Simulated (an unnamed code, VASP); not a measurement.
# TeO2: VASP beside the unnamed code, part 3 of 3

Wanted: the spread between two codes on one cell, functional and k mesh. The cell is taken from a series of VASP runs on this material, whose earlier steps may have relaxed, scaled or displaced it; both programs get it as it stands.

VASP 6.6.1 and the unnamed code.

So far. Step 2 (VASP: band structure, PBE): The run ends at a pressure of 4.23 GPa, with forces up to 0.45 eV/Å. Step 7 (VASP: band structure, r2SCAN): The run ends at a pressure of -1.47 GPa, with forces up to 0.29 eV/Å.

## (10) VASP: band structure, r2SCAN, spin-orbit coupling

Level of this step: r2SCAN, spin-orbit coupling; plane waves and PAW (Te, O) (VASP).

Levels along a path test the potential and the projectors away from the mesh points.

Input file INCAR:

```
SYSTEM = TeO2
PREC = Accurate
ENCUT = 460
EDIFF = 1E-06
NELM = 100
ISMEAR = 0
SIGMA = 0.03
LREAL = .FALSE.
ALGO = Normal
METAGGA = R2SCAN
LASPH = .TRUE.
LNONCOLLINEAR = .TRUE.
MAGMOM = 0 0 0 0 0 0 0 0 0 0 0 0 0 0 0 0 0 0 0 0 0 0 0 0 0 0 0 0 0 0 0 0 0 0 0 0
NBANDS = 96
GGA_COMPAT = .FALSE.
LSORBIT = .TRUE.
LORBIT = 11
LWAVE = .FALSE.
LCHARG = .FALSE.
KPAR = 8
NCORE = 2
```

Input file POSCAR:

```
TeO2
1.0
    4.8082000000      0.0000000000      0.0000000000
    0.0000000000      4.8082000000      0.0000000000
    0.0000000000      0.0000000000      7.6120000000
Te O
4 8
Direct
    0.5234175013      0.4765824987      0.7500000000
    0.9765824987      0.9765824987      0.5000000000
    0.4765824987      0.5234175013      0.2500000000
    0.0234175013      0.0234175013      0.0000000000
    0.2547656940      0.1401051468      0.8108979313
    0.3598948532      0.7547656940      0.0608979313
    0.7452343060      0.8598948532      0.3108979313
    0.6401051468      0.2452343060      0.5608979313
    0.7547656940      0.3598948532      0.9391020687
    0.8598948532      0.7452343060      0.6891020687
    0.2452343060      0.6401051468      0.4391020687
    0.1401051468      0.2547656940      0.1891020687
```

Input file KPOINTS:

```
Automatic mesh
0
Gamma
4 4 4
0 0 0
```

Input file KPOINTS_OPT:

```
Line mode
8
Line-mode
Reciprocal
  0.00000000   0.00000000   0.00000000 GAMMA
  0.00000000   0.50000000   0.00000000 X

  0.00000000   0.50000000   0.00000000 X
  0.50000000   0.50000000   0.00000000 M

  0.50000000   0.50000000   0.00000000 M
  0.00000000   0.00000000   0.00000000 GAMMA

  0.00000000   0.00000000   0.00000000 GAMMA
  0.00000000   0.00000000   0.50000000 Z

  0.00000000   0.00000000   0.50000000 Z
  0.00000000   0.50000000   0.50000000 R

  0.00000000   0.50000000   0.50000000 R
  0.50000000   0.50000000   0.50000000 A

  0.50000000   0.50000000   0.50000000 A
  0.00000000   0.00000000   0.50000000 Z

  0.00000000   0.50000000   0.00000000 X
  0.00000000   0.50000000   0.50000000 R

  0.50000000   0.50000000   0.00000000 M
  0.50000000   0.50000000   0.50000000 A
```

PAW data sets: Te and O (PBE family, release 64).

The run is started by

```sh
> mpirun -np 16 vasp_ncl
```

Numbers of over 12 decimals in the logs are rounded to 6 here.

Log:

```text
[banner, memory and clock lines left out]
running   16 mpi-ranks, on    1 nodes
[...]
[... a notice as in an earlier step ...]

 LDA part: xc-table for (None), standard interpolation
 POSCAR, INCAR and KPOINTS ok, starting setup
[...]
entering main loop
       N       E                     dE             d eps       ncg     rms          rms(c)
DAV:   1     0.335445943719E+03    0.33545E+03   -0.33759E+04  3456   0.127E+03
DAV:   2    -0.158358836598E+03   -0.49380E+03   -0.47155E+03  4304   0.292E+02
DAV:   3    -0.198688091327E+03   -0.40329E+02   -0.39629E+02  4016   0.869E+01
DAV:   4    -0.199424379852E+03   -0.73629E+00   -0.72819E+00  4128   0.120E+01
[...]
DAV:  14    -0.162878408375E+03   -0.19000E-04   -0.20097E-05  3576   0.257E-02    0.717E-02
DAV:  15    -0.162878406597E+03    0.17778E-05   -0.33699E-05  3832   0.347E-02    0.137E-02
DAV:  16    -0.162878406072E+03    0.52431E-06   -0.32907E-06  3272   0.814E-03
   1 F= -.16287841E+03 E0= -.16287841E+03  d E =-.700766E-20  mag=    -0.0000     0.0000     0.0000
 Start KPOINTS_OPT (optional k-point list driver)
k-point batch [1-18\72]
       N       E                     dE             ncg
DAV:   1     0.567336912927E+04   -0.15983E+05     3456
DAV:   2    -0.284131226682E+04   -0.85147E+04     4360
DAV:   3    -0.351197210715E+04   -0.67066E+03     4032
DAV:   4    -0.352494334898E+04   -0.12971E+02     4208
DAV:   5    -0.352522617781E+04   -0.28283E+00     3896
DAV:   6    -0.352523513358E+04   -0.89558E-02     4032
DAV:   7    -0.352523545736E+04   -0.32377E-03     3896
DAV:   8    -0.352523547208E+04   -0.14722E-04     3528
DAV:   9    -0.352523547274E+04   -0.66718E-06     2488
[...]
k-point batch [55-72\72]
       N       E                     dE             ncg
DAV:   1     0.573056976730E+04   -0.22265E+05     3456
DAV:   2    -0.282405149623E+04   -0.85546E+04     4400
DAV:   3    -0.350107175888E+04   -0.67702E+03     4024
DAV:   4    -0.351386565370E+04   -0.12794E+02     4176
DAV:   5    -0.351411463316E+04   -0.24898E+00     3848
DAV:   6    -0.351412197768E+04   -0.73445E-02     3944
DAV:   7    -0.351412226599E+04   -0.28831E-03     3848
DAV:   8    -0.351412227888E+04   -0.12888E-04     3376
DAV:   9    -0.351412227951E+04   -0.62961E-06     2376
```

Hardware: 16 MPI ranks of Intel Xeon 6975P-C (Granite Rapids), shared host.

From OUTCAR (step 10):

```text
  Total       -0.8884864     -0.8884864     -2.8269004      0.0000000      0.0000000     -0.0000000
  in kB       -8.0890501     -8.0890501    -25.7369611      0.0000000      0.0000000     -0.0000000
  external PRESSURE =     -13.9716871 kB  Pullay stress =       0.0000000 kB

 POSITION                                       TOTAL-FORCE (eV/Angst)
 -----------------------------------------------------------------------------------
      2.51670      2.29150      5.70900         0.199639     -0.199639     -0.000000
      4.69560      4.69560      3.80600        -0.199639     -0.199639     -0.000000
      2.29150      2.51670      1.90300        -0.199639      0.199639     -0.000000
      0.11260      0.11260      0.00000         0.199639      0.199639     -0.000000
      1.22496      0.67365      6.17256        -0.091385     -0.050024      0.265108
      1.73045      3.62906      0.46356         0.050024     -0.091385      0.265108
      3.58324      4.13455      2.36656         0.091385      0.050024      0.265108
      3.07775      1.17914      4.26956        -0.050024      0.091385      0.265108
      3.62906      1.73045      7.14844        -0.091385      0.050024     -0.265108
      4.13455      3.58324      5.24544         0.050024      0.091385     -0.265108
      1.17914      3.07775      3.34244         0.091385     -0.050024     -0.265108
      0.67365      1.22496      1.43944        -0.050024     -0.091385     -0.265108
 -----------------------------------------------------------------------------------
    total drift:                                0.000000     -0.000000     -0.000000

  FREE ENERGIE OF THE ION-ELECTRON SYSTEM (eV)
  ---------------------------------------------------
[...]
1        0.000   0.000  -0.000   0.000
    2       -0.000  -0.000   0.000  -0.000
    3       -0.000  -0.000   0.000  -0.000
    4        0.000   0.000  -0.000   0.000
    5        0.000  -0.000   0.000  -0.000
    6        0.000   0.000   0.000   0.000
    7       -0.000   0.000   0.000   0.000
    8       -0.000  -0.000   0.000  -0.000
    9        0.000  -0.000   0.000  -0.000
   10        0.000   0.000   0.000   0.000
   11       -0.000   0.000   0.000   0.000
   12       -0.000  -0.000   0.000  -0.000
--------------------------------------------------
tot          0.000  -0.000   0.000   0.000

 magnetization (y)
# of ion       s       p       d       tot
------------------------------------------
    1       -0.000  -0.000   0.000  -0.000
    2       -0.000  -0.000   0.000  -0.000
    3        0.000   0.000  -0.000   0.000
    4        0.000   0.000  -0.000   0.000
    5       -0.000  -0.000   0.000  -0.000
    6        0.000  -0.000   0.000  -0.000
    7        0.000   0.000   0.000   0.000
    8       -0.000   0.000   0.000   0.000
    9        0.000   0.000   0.000   0.000
   10       -0.000   0.000   0.000   0.000
   11       -0.000  -0.000   0.000  -0.000
   12        0.000  -0.000   0.000  -0.000
--------------------------------------------------
tot         -0.000  -0.000   0.000  -0.000

 magnetization (z)
# of ion       s       p       d       tot
------------------------------------------
    1        0.000   0.000  -0.000   0.000
    2       -0.000   0.000   0.000  -0.000
    3       -0.000   0.000   0.000   0.000
    4        0.000   0.000   0.000   0.000
    5        0.000   0.000   0.000   0.000
    6        0.000   0.000   0.000   0.000
    7        0.000   0.000   0.000   0.000
    8        0.000   0.000   0.000   0.000
    9       -0.000  -0.000   0.000  -0.000
   10       -0.000  -0.000   0.000  -0.000
   11       -0.000  -0.000   0.000  -0.000
   12       -0.000  -0.000   0.000  -0.000
--------------------------------------------------
tot          0.000  -0.000  -0.000  -0.000

[... 1 part as in an earlier step ...]

[... 2 further parts left out ...]
[key lines of the parts left out:]
E-fermi :   4.7734
```

The run ends at a pressure of -1.40 GPa, with forces up to 0.28 eV/Å.

## (11) the unnamed code: band structure, r2SCAN, spin-orbit coupling

The same cell, functional, mesh and smearing now go to the unnamed code, which takes its cutoff from its data sets.

The cell is taken from a series of VASP runs on this material, whose earlier steps may have relaxed, scaled or displaced it; both programs get it as it stands.

Input file input.yaml:

```yaml
crystal:
  lattice:
    - [4.8082, 0.0, 0.0]
    - [0.0, 4.8082, 0.0]
    - [0.0, 0.0, 7.612]
  atoms:
    - { symbol: Te, position: [0.5234175013, 0.4765824987, 0.75] }
    - { symbol: Te, position: [0.9765824987, 0.9765824987, 0.5] }
    - { symbol: Te, position: [0.4765824987, 0.5234175013, 0.25] }
    - { symbol: Te, position: [0.0234175013, 0.0234175013, 0.0] }
    - { symbol: O, position: [0.254765694, 0.1401051468, 0.8108979313] }
    - { symbol: O, position: [0.3598948532, 0.754765694, 0.0608979313] }
    - { symbol: O, position: [0.745234306, 0.8598948532, 0.3108979313] }
    - { symbol: O, position: [0.6401051468, 0.245234306, 0.5608979313] }
    - { symbol: O, position: [0.754765694, 0.3598948532, 0.9391020687] }
    - { symbol: O, position: [0.8598948532, 0.745234306, 0.6891020687] }
    - { symbol: O, position: [0.245234306, 0.6401051468, 0.4391020687] }
    - { symbol: O, position: [0.1401051468, 0.254765694, 0.1891020687] }
hamiltonian:
  xc: r2scan
  pseudopotentials: { kind: paw_fr }
magnetization:
  noncollinear: true
  spin_orbit: true
kpoints:
  mp_grid: { grid: [4, 4, 4] }
  band_path:
    path:
      - [0.0, 0.0, 0.0]
      - [0.0, 0.14286, 0.0]
      - [0.0, 0.28571, 0.0]
      - [0.0, 0.35714, 0.0]
      - [0.0, 0.5, 0.0]
      - [0.07143, 0.5, 0.0]
      - [0.28571, 0.5, 0.0]
      - [0.42857, 0.5, 0.0]
      - [0.42857, 0.42857, 0.0]
      - [0.28571, 0.28571, 0.0]
      - [0.07143, 0.07143, 0.0]
      - [0.0, 0.0, 0.0]
      - [0.0, 0.0, 0.14286]
      - [0.0, 0.0, 0.35714]
      - [0.0, 0.0, 0.5]
      - [0.0, 0.14286, 0.5]
      - [0.0, 0.28571, 0.5]
      - [0.0, 0.5, 0.5]
      - [0.07143, 0.5, 0.5]
      - [0.28571, 0.5, 0.5]
      - [0.42857, 0.5, 0.5]
      - [0.5, 0.5, 0.5]
      - [0.28571, 0.28571, 0.5]
      - [0.14286, 0.14286, 0.5]
      - [0.0, 0.5, 0.0]
      - [0.0, 0.5, 0.14286]
      - [0.0, 0.5, 0.35714]
      - [0.0, 0.5, 0.5]
      - [0.5, 0.5, 0.14286]
      - [0.5, 0.5, 0.28571]
      - [0.5, 0.5, 0.5]
    npoints: 1
scf:
  occupations: { method: gaussian, width: 0.03 }
  n_extra_bands: 24
output:
  forces: true
  stress: true
  eigenvalues: true
```

The run is started by

```sh
> dft run input.yaml --threads 4 --pin off --max-ram 9216MiB --backend cpu --events-out ev --progress --plain --runs-dir out
```

Log:

```text
[...]
non-collinear run that drives no moment, with spin-orbit: no starting moment large enough to seed its density (crystal.atoms[].spin), no starting occupations that ask for one, no magnetisation constraint and no magnetic field, so the semilocal B_xc is pinned to zero
Crystal: 12 atoms, lattice volume = 175.980 Å³
[...]
k-point 1: bands = [... 108 lower, 7.1149, 7.1297, 7.5807, 7.5856, 11.5964, 11.6616, 12.1435, 12.5388, ... 20 higher]
  k-point 2: bands = [... 108 lower, 7.4736, 7.4736, 7.4841, 7.4841, 11.9920, 11.9920, 12.1868, 12.1868, ... 20 higher]
  k-point 17: bands = [... 108 lower, 7.1738, 7.1738, 7.1968, 7.1968, 11.9691, 11.9691, 12.4656, 12.4656, ... 20 higher]
[key lines of the parts left out:]
SCF converged after 8 iterations
Magnetization: |M| = 0.0000 μB,  M = (+0.0000, +0.0000, +0.0000) μB
Free energy (F): -32473.773479 eV
Fermi energy:    9.483893 eV
P = ⅓ Tr σ = -0.3513 GPa (-3.513 kbar)
```

Run time: 2.9 min. Hardware: 4 threads of Arm Neoverse V1, shared host; peak memory 3 GiB; 11 min of CPU time.

## (12) Side by side

What differs besides the data sets and the points named for the pairs above, as far as they apply: spin-orbit coupling enters by fully relativistic files in the unnamed code and inside the spheres in VASP; the data sets hold 112 valence electrons in the unnamed code (fully relativistic PAW (standard-fr) files) and 72 in VASP. Total energies have different zeros and are not compared.

Both answers:

```csv
quantity,unnamed code,VASP,difference
pressure (GPa),-0.35,-1.40,+1.05
pressure without the unnamed code's Pulay correction (GPa),-0.42,-1.40,+0.97
gap over the path points (eV),3.282,3.262,+0.020
```

Forces on 8 of the 12 atoms, those with the largest forces and the largest differences (eV/Å; atoms numbered as in POSCAR):

```csv
atom,"unnamed code x, y, z","VASP x, y, z"
Te1,"0.215, -0.215, 0.000","0.200, -0.200, 0.000"
Te2,"-0.215, -0.215, 0.000","-0.200, -0.200, 0.000"
Te3,"-0.215, 0.215, 0.000","-0.200, 0.200, 0.000"
Te4,"0.215, 0.215, 0.000","0.200, 0.200, 0.000"
O5,"-0.094, -0.066, 0.247","-0.091, -0.050, 0.265"
O6,"0.066, -0.094, 0.247","0.050, -0.091, 0.265"
O7,"0.094, 0.066, 0.247","0.091, 0.050, 0.265"
O9,"-0.094, 0.066, -0.247","-0.091, 0.050, -0.265"
```

Levels at points of the path, from each program's valence-band top (eV; 8 filled, then empty):

```csv
k (reciprocal lattice),unnamed code,VASP
0.000 0.000 0.000,-1.05 -1.05 -1.05 -1.05 -0.88 -0.88 -0.30 -0.30 3.59 3.59 4.54 4.54 4.92 4.92,-1.05 -1.05 -1.05 -1.05 -0.88 -0.88 -0.29 -0.29 3.58 3.58 4.50 4.50 4.87 4.87
0.000 0.143 0.000,-1.03 -1.02 -0.96 -0.95 -0.85 -0.82 -0.19 -0.19 3.49 3.67 4.33 4.61 4.79 4.85,-1.03 -1.03 -0.96 -0.95 -0.86 -0.82 -0.19 -0.18 3.47 3.65 4.30 4.57 4.75 4.82
0.000 0.286 0.000,-1.06 -1.05 -0.75 -0.72 -0.65 -0.59 -0.03 -0.02 3.42 3.80 3.97 4.41 4.52 4.55,-1.07 -1.06 -0.75 -0.72 -0.65 -0.60 -0.03 -0.02 3.41 3.79 3.95 4.38 4.48 4.51
0.000 0.357 0.000,-1.08 -1.06 -0.69 -0.66 -0.48 -0.43 0.00 0.00 3.42 3.78 3.90 4.24 4.49 4.53,-1.09 -1.06 -0.69 -0.66 -0.48 -0.43 0.00 0.00 3.41 3.76 3.88 4.21 4.45 4.49
0.000 0.500 0.000,-0.80 -0.80 -0.79 -0.79 -0.14 -0.14 -0.12 -0.12 3.51 3.51 4.01 4.01 4.71 4.71,-0.80 -0.80 -0.79 -0.79 -0.14 -0.14 -0.13 -0.13 3.50 3.50 3.99 3.99 4.67 4.67
0.071 0.500 0.000,-0.82 -0.82 -0.80 -0.80 -0.13 -0.13 -0.11 -0.11 3.50 3.50 4.00 4.00 4.72 4.72,-0.82 -0.82 -0.81 -0.81 -0.13 -0.13 -0.11 -0.11 3.49 3.49 3.97 3.97 4.68 4.68
0.286 0.500 0.000,-0.98 -0.98 -0.97 -0.97 -0.16 -0.16 -0.14 -0.14 3.58 3.58 3.94 3.94 4.91 4.91,-0.99 -0.99 -0.97 -0.97 -0.16 -0.16 -0.15 -0.15 3.56 3.56 3.91 3.91 4.88 4.88
0.429 0.500 0.000,-1.04 -1.04 -1.04 -1.04 -0.35 -0.35 -0.34 -0.34 3.79 3.79 3.93 3.93 4.97 4.97,-1.05 -1.05 -1.05 -1.05 -0.36 -0.36 -0.35 -0.35 3.77 3.77 3.91 3.91 4.95 4.95
0.429 0.429 0.000,-1.25 -1.24 -0.86 -0.85 -0.35 -0.34 -0.29 -0.28 3.68 3.74 3.97 4.00 4.94 4.94,-1.26 -1.25 -0.87 -0.86 -0.36 -0.35 -0.29 -0.28 3.66 3.72 3.95 3.97 4.92 4.92
0.286 0.286 0.000,-1.25 -1.23 -0.48 -0.44 -0.26 -0.25 -0.12 -0.10 3.28 3.32 4.36 4.44 4.65 4.74,-1.25 -1.24 -0.48 -0.44 -0.26 -0.26 -0.12 -0.11 3.26 3.30 4.33 4.41 4.63 4.71
```

The forces differ by 14 meV/Å r.m.s., which is 8.2 % of the r.m.s. force of 0.16 eV/Å (both taken over all components). Among the levels compared at these points, filled levels agree within 12 meV and empty ones within 49 meV. The unnamed code's pressure holds a Pulay correction of 0.07 GPa; VASP's holds none.

## (13) Other set-ups

Further runs change the set-up of one program: the unnamed code's method, potentials or start, or VASP's data sets, cutoff or form of LDA. The table gives the unnamed code less VASP for each quantity, since a change that brings one quantity closer may part another.

```csv
run,r.m.s. force difference (meV/Å),pressure (GPa),gap over the path points (eV),pressure without the unnamed code's Pulay correction (GPa)
as above,14,1.0,0.020,0.97
cores kept as stored,13,1.0,0.021,0.97
The unnamed code's larger PAW set (cutoff 900 eV),16,1.1,0.018,
norm-conserving potentials (cutoff 1250 eV),18,0.89,0.0085,0.81
```

Wall times of the further runs, in the table's order: the unnamed code 3.2 min, the unnamed code 8.4 min and the unnamed code 12 min, on 4 threads of Arm Neoverse V1, shared host.

## (14) What came out

```
r.m.s. force difference (band structure, PBE)                         : 40 meV/Å
difference in pressure (band structure, PBE)                          : 0.88 GPa
r.m.s. force difference (band structure, r2SCAN)                      : 13 meV/Å
difference in pressure (band structure, r2SCAN)                       : 1.0 GPa
r.m.s. force difference (band structure, r2SCAN, spin-orbit coupling) : 14 meV/Å
difference in pressure (band structure, r2SCAN, spin-orbit coupling)  : 1.0 GPa
```

The r.m.s. force difference is 40 meV/Å (band structure, PBE), beyond the 12 meV/Å picked in this series as the mark of a large difference. For band structure, PBE, no further run moves any of the tabulated differences by more than a quarter of its size. By the marks of this series, far apart in the band structure, r2SCAN pair: the r.m.s. force difference, 13 meV/Å and the difference in pressure, 1.0 GPa. For band structure, r2SCAN, no further run moves any of the tabulated differences by more than a quarter of its size. By the marks of this series, far apart in the band structure, r2SCAN, spin-orbit coupling pair: the r.m.s. force difference, 14 meV/Å and the difference in pressure, 1.0 GPa. Band structure, r2SCAN, spin-orbit coupling, norm-conserving potentials (cutoff 1250 eV): r.m.s. force difference goes from 14 to 18 meV/Å; the difference in gap over the path points goes from 0.020 to 0.0085 eV. 9 further runs of this series are not shown here. How closely two codes agree says nothing of how well the functional describes the real material.

[Lines on the potential files, build, host, timing and source positions are cut from VASP's logs without a mark.]

[Logs are printed without paths, hosts, clocks, repeated set-up lines and the standing remarks that a program may print on its own settings, such as how far it seeks lower states.]

[Hosts, paths, dates, database ids (printed as entryN), source tags and the programs' standing remarks are cut or masked in the printed files.]
